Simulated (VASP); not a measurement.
# TlPd3 (I4/mmm) in VASP: further runs, part 2 of 2

VASP 6.6.1.

**4. Electric field gradients, PBEsol (15.14 Å³/atom)**

This run uses another cell than the first one, of 15.14 Å³/atom.

Contents of INCAR:

```
SYSTEM = TlPd3
PREC = Accurate
ENCUT = 520
EDIFF = 1E-8
ISMEAR = -1
SIGMA = 0.08
LREAL = .FALSE.
LASPH = .TRUE.
NELM = 80
ALGO = Normal
ISIF = 2
LWAVE = .FALSE.
LCHARG = .FALSE.
GGA = PS
LEFG = .TRUE.
NBANDS = 30
```

Contents of KPOINTS:

```
regular mesh
0
G
  12 12 12
  0 0 0
```

Contents of POSCAR:

```
TlPd3
1.0
   -2.0306820034      2.0306820034      3.6719785285
    2.0306820034     -2.0306820034      3.6719785285
    2.0306820034      2.0306820034     -3.6719785285
Tl Pd
1 3
Direct
    0.0000000000      0.0000000000      0.0000000000
    0.7500000000      0.2500000000      0.5000000000
    0.2500000000      0.7500000000      0.5000000000
    0.5000000000      0.5000000000      0.0000000000
```

Potentials or basis: VASP PAW PBE potentials, release 64 (Tl_d, Pd).

The run is started by

```sh
> cat potpaw_PBE.64/Tl_d/POTCAR potpaw_PBE.64/Pd/POTCAR > POTCAR
> mpirun -np 1 vasp_std > vasp.out
```

OUTCAR:

```text
SYSTEM = TlPd3
   PREC = Accurate
   ENCUT = 520
   EDIFF = 1E-8
   ISMEAR = -1
   LREAL = .FALSE.
   LASPH = .TRUE.
   NELM = 80
   ISIF = 2
   GGA = PS

 ion  position               nearest neighbor table
   1  0.000  0.000  0.000-   2 2.74   3 2.74   2 2.74   3 2.74   2 2.74   3 2.74   2 2.74   3 2.74
                             4 2.87   4 2.87   4 2.87   4 2.87   4 3.67   4 3.67
   2  0.750  0.250  0.500-   4 2.74   1 2.74   1 2.74   4 2.74   1 2.74   4 2.74   4 2.74   1 2.74
                             3 2.87   3 2.87   3 2.87   3 2.87
   3  0.250  0.750  0.500-   1 2.74   4 2.74   1 2.74   4 2.74   1 2.74   4 2.74   1 2.74   4 2.74
                             2 2.87   2 2.87   2 2.87   2 2.87
   4  0.500  0.500  0.000-   3 2.74   2 2.74   2 2.74   3 2.74   2 2.74   3 2.74   3 2.74   2 2.74
                             1 2.87   1 2.87   1 2.87   1 2.87   1 3.67   1 3.67

  LATTYP: Found a body centered tetragonal cell.
 ALAT       =     4.0613640068
 C/A-ratio  =     1.8082489146

  Lattice vectors:

 A1 = (  -2.0306820034,   2.0306820034,   3.6719785285)
[... 1002 lines left out ...]
      0.00000      0.00000      0.00000        -0.000000      0.000000      0.000000
      0.00000      2.03068      1.83599         0.000000      0.000000     -0.000000
      2.03068      0.00000      1.83599         0.000000     -0.000000      0.000000
      0.00000      0.00000      3.67198        -0.000000      0.000000      0.000000
 -----------------------------------------------------------------------------------
    total drift:                               -0.000000      0.000000      0.000000

  FREE ENERGIE OF THE ION-ELECTRON SYSTEM (eV)
  ---------------------------------------------------
  free  energy   TOTEN  =       -21.2954152690 eV

  energy  without entropy=      -21.2632608900  energy(sigma->0) =      -21.27933808

 Electric field gradients (V/A^2)
---------------------------------------------------------------------
 ion       V_xx      V_yy      V_zz      V_xy      V_xz      V_yz
---------------------------------------------------------------------
   1      17.954    17.954   -35.908     0.000     0.000     0.000
   2     -10.550   -10.550    21.100     0.001     0.000     0.000
   3     -10.550   -10.550    21.100     0.001     0.000     0.000
   4      14.088    14.088   -28.176     0.001     0.000     0.000
---------------------------------------------------------------------

 Electric field gradients after diagonalization (V/A^2)
 (convention: |V_zz| > |V_xx| > |V_yy|)
----------------------------------------------------------------------
 ion       V_xx      V_yy      V_zz     asymmetry (V_yy - V_xx)/ V_zz
----------------------------------------------------------------------
   1      17.955    17.954   -35.908       0.000
   2     -10.551   -10.549    21.100       0.000
   3     -10.551   -10.549    21.100       0.000
   4      14.089    14.087   -28.176       0.000
----------------------------------------------------------------------

           NMR quadrupolar parameters

 Cq : quadrupolar parameter    Cq=e*Q*V_zz/h
 eta: asymmetry parameters     (V_yy - V_xx)/ V_zz
 Q  : nuclear electric quadrupole moment in mb (millibarn)
----------------------------------------------------------------------
 ion       Cq(MHz)       eta       Q (mb)
----------------------------------------------------------------------
   1      -0.087       0.000       1.000
   2       0.051       0.000       1.000
   3       0.051       0.000       1.000
   4      -0.068       0.000       1.000
----------------------------------------------------------------------
```

OSZICAR:

```text
N       E                     dE             d eps       ncg     rms          rms(c)
DAV:   1     0.285461605496E+03    0.28546E+03   -0.22074E+04  9820   0.140E+03
DAV:   2    -0.143089922551E+02   -0.29977E+03   -0.28627E+03 10314   0.344E+02
DAV:   3    -0.220705594311E+02   -0.77616E+01   -0.76995E+01 11242   0.585E+01
DAV:   4    -0.221259989052E+02   -0.55439E-01   -0.55428E-01 10794   0.484E+00
DAV:   5    -0.221267978297E+02   -0.79892E-03   -0.79892E-03 11298   0.639E-01    0.188E+01
DAV:   6    -0.214147315174E+02    0.71207E+00   -0.17603E+00 10818   0.101E+01    0.974E+00
DAV:   7    -0.213236687262E+02    0.91063E-01   -0.29288E-01 10662   0.560E+00    0.507E+00
DAV:   8    -0.213092049998E+02    0.14464E-01   -0.18780E-01 10934   0.481E+00    0.176E+00
DAV:   9    -0.212965904038E+02    0.12615E-01   -0.58897E-02 10674   0.262E+00    0.314E-01
DAV:  10    -0.212954195923E+02    0.11708E-02   -0.45385E-03 10710   0.629E-01    0.480E-02
DAV:  11    -0.212954206761E+02   -0.10838E-05   -0.24628E-04 11262   0.126E-01    0.229E-02
DAV:  12    -0.212954152090E+02    0.54671E-05   -0.29267E-05 10980   0.548E-02    0.462E-03
DAV:  13    -0.212954153068E+02   -0.97811E-07   -0.92773E-07 11136   0.893E-03    0.134E-03
DAV:  14    -0.212954152881E+02    0.18793E-07   -0.65944E-08 11220   0.252E-03    0.392E-04
DAV:  15    -0.212954152678E+02    0.20299E-07   -0.54640E-09  6192   0.518E-04    0.155E-04
DAV:  16    -0.212954152690E+02   -0.12142E-08   -0.73751E-10  5868   0.199E-04
   1 F= -.21295415E+02 E0= -.21279338E+02  d E =-.321544E-01
```

stdout:

```text
POSCAR found type information on POSCAR TlPd
 POSCAR found :  2 types and       4 ions
 scaLAPACK will be used
 -----------------------------------------------------------------------------
|                                                                             |
|                                                                             |
|     You enforced a specific xc type in the INCAR file but a different       |
|     I HOPE YOU KNOW WHAT YOU ARE DOING!                                     |
|                                                                             |
 -----------------------------------------------------------------------------

 LDA part: xc-table for (Slater+PW92), standard interpolation
 POSCAR, INCAR and KPOINTS ok, starting setup
 FFT: planning ... GRIDC
 FFT: planning ... GRID_SOFT
 FFT: planning ... GRID
 WAVECAR not read
 entering main loop
ion   1

ion   2

ion   3

ion   4
```

Run time: 2.8 min. Hardware: 1 thread of AMD EPYC 9R45 (Zen 5), shared host; peak memory 0.37 GiB.

Results:

* Free energy: -21.2954 eV
* Pressure: 12.1 GPa
* Band gap on the k mesh: zero (an odd number of electrons rules out a gap without spin polarisation)
* Largest electric field gradient by atom: Tl -35.9; Pd +21.1, -28.2 (each value once) V/Å²

Electric field gradients, principal values (V/Å²):
```csv
atom,least,middle,greatest (by size)
1 Tl,17.954,17.955,-35.908
2 Pd,-10.549,-10.551,21.100
3 Pd,-10.549,-10.551,21.100
4 Pd,14.087,14.089,-28.176
```

Caveat: the cell stands under pressure; without QUAD_EFG the Cq values of the log hold for a quadrupole moment of 1 mb, not for the nuclei; the PAW data sets were made with another functional, which shifts forces and pressure a little; spin-orbit coupling is left out, which moves the levels of the heavy elements.

**5. Summary**

```csv
cell,gap on the mesh (eV),pressure (GPa)
"a = 4.852 Å, angles 128.4, 128.4, 76.1°, 4 atoms",none,-8.2
"a = 4.821 Å, angles 128.4, 128.4, 76.1°, 4 atoms",none,-5.9
"a = 4.662 Å, angles 128.4, 128.4, 76.1°, 4 atoms",none,12.1
```

Alike in all rows: task electric field gradients; level PBEsol; potentials or basis VASP PAW PBE potentials, release 64 (Tl_d, Pd); no spin polarisation; k mesh 12 × 12 × 12; cutoff (eV) 520; smearing fermi-dirac 0.08 eV.

Caveats: the PAW data sets were made with another functional, which shifts forces and pressure a little; spin-orbit coupling is left out, which moves the levels of the heavy elements; the cell stands under tension (at least some runs); the cell stands under pressure (at least some runs).

Total energies depend on the potentials used, so only differences within one code and one set of settings carry meaning.
